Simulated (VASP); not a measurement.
Here is a VASP 6.6.1 calculation.

The input INCAR:

```
PREC = Accurate ; ENCUT = 520
EDIFF = 1E-6 ; ISMEAR = 0
SIGMA = 0.01 ; LREAL = Auto
LASPH = True ; NELM = 120
ALGO = Normal ; ISIF = 2
LWAVE = False ; LCHARG = True
GGA = PE ; LELF = True
LVHAR = True ; NBANDS = 84
NELECT = 126.0 ; GGA_COMPAT = False
```

Contents of KPOINTS:

```
Automatic mesh
0
Gamma
  1 1 1
  0.25 0.25 0.25
```

The input POSCAR:

```
Si16HC15
1.0
   -4.3797050000      4.3797050000     -4.3797050000
    4.3797050000      4.3797050000      4.3797050000
    4.3797050000     -4.3797050000     -4.3797050000
Si C H
16 15 1
Direct
   -0.0049364227     -0.0019976231      0.7496413099
    0.0055106170      0.2550395589      0.5030318637
   -0.0025653325      0.5054772171      0.2557160540
    0.0030174544      0.7586795818      0.0081890436
    0.2500400164      0.0049042936      0.4993037682
    0.2638829837      0.2659519522      0.2412163894
    0.2507229517      0.5094884864      0.0069009537
    0.2491374834      0.7576032957      0.7567338695
    0.5222664551      0.0166775549      0.2695318889
    0.4765813343      0.2477387307     -0.0046355593
    0.5010862349      0.5060081784      0.7547149662
    0.4991932964      0.7541181877      0.5047969558
    0.7513076160      0.0080560542      0.0084165962
    0.7493227885      0.2565074890      0.7589170867
    0.7373097301      0.4794805380      0.5028194770
    0.7503814843      0.7496486787      0.2547879911
   -0.0007343463      0.0047006819      0.0026627668
    0.0001102855      0.2541180869      0.7540758757
    0.0013313095      0.5039242280      0.5056792356
    0.0002414605      0.7541367666      0.2539928749
    0.2391625376     -0.0019256984      0.7389337242
    0.2573912556      0.2573742109      0.4991425692
    0.2466927634      0.5121074461      0.2557311006
    0.2526149831      0.7610212052      0.0104677952
    0.5022653714      0.0043056768      0.5101430400
    0.4980723872      0.5085740400      0.0018422360
    0.5002435384      0.7570579316      0.7567028832
    0.7611413760      0.0002661023      0.2590053354
    0.7472718098      0.2581613736      0.0087673589
    0.7538968751      0.5096009568      0.7656295661
    0.7431205517      0.7425075205      0.5000997610
    0.4998295674      0.1171770463      0.1178014127
```

Potentials or basis: VASP PAW PBE potentials, release 64 (Si, C, H).

Launch:

```console
$ cat potpaw_PBE.64/Si/POTCAR potpaw_PBE.64/C/POTCAR potpaw_PBE.64/H/POTCAR > POTCAR
$ mpirun -np 1 vasp_std > vasp.out
```

(1) What does it give for the largest force?

## Answers

(1) 0.031 eV/Å.

Caveat: the k points lie up to 1.01 Å⁻¹ apart, too coarse for converged energies, forces and pressures; the cell carries a net charge on a neutralising background, which shifts energy and pressure.

Run time: the PBE single point behind this (32 atoms in its input) took 2 min on one MPI rank of Intel Xeon 8481C. The host was shared, so the time is rough.
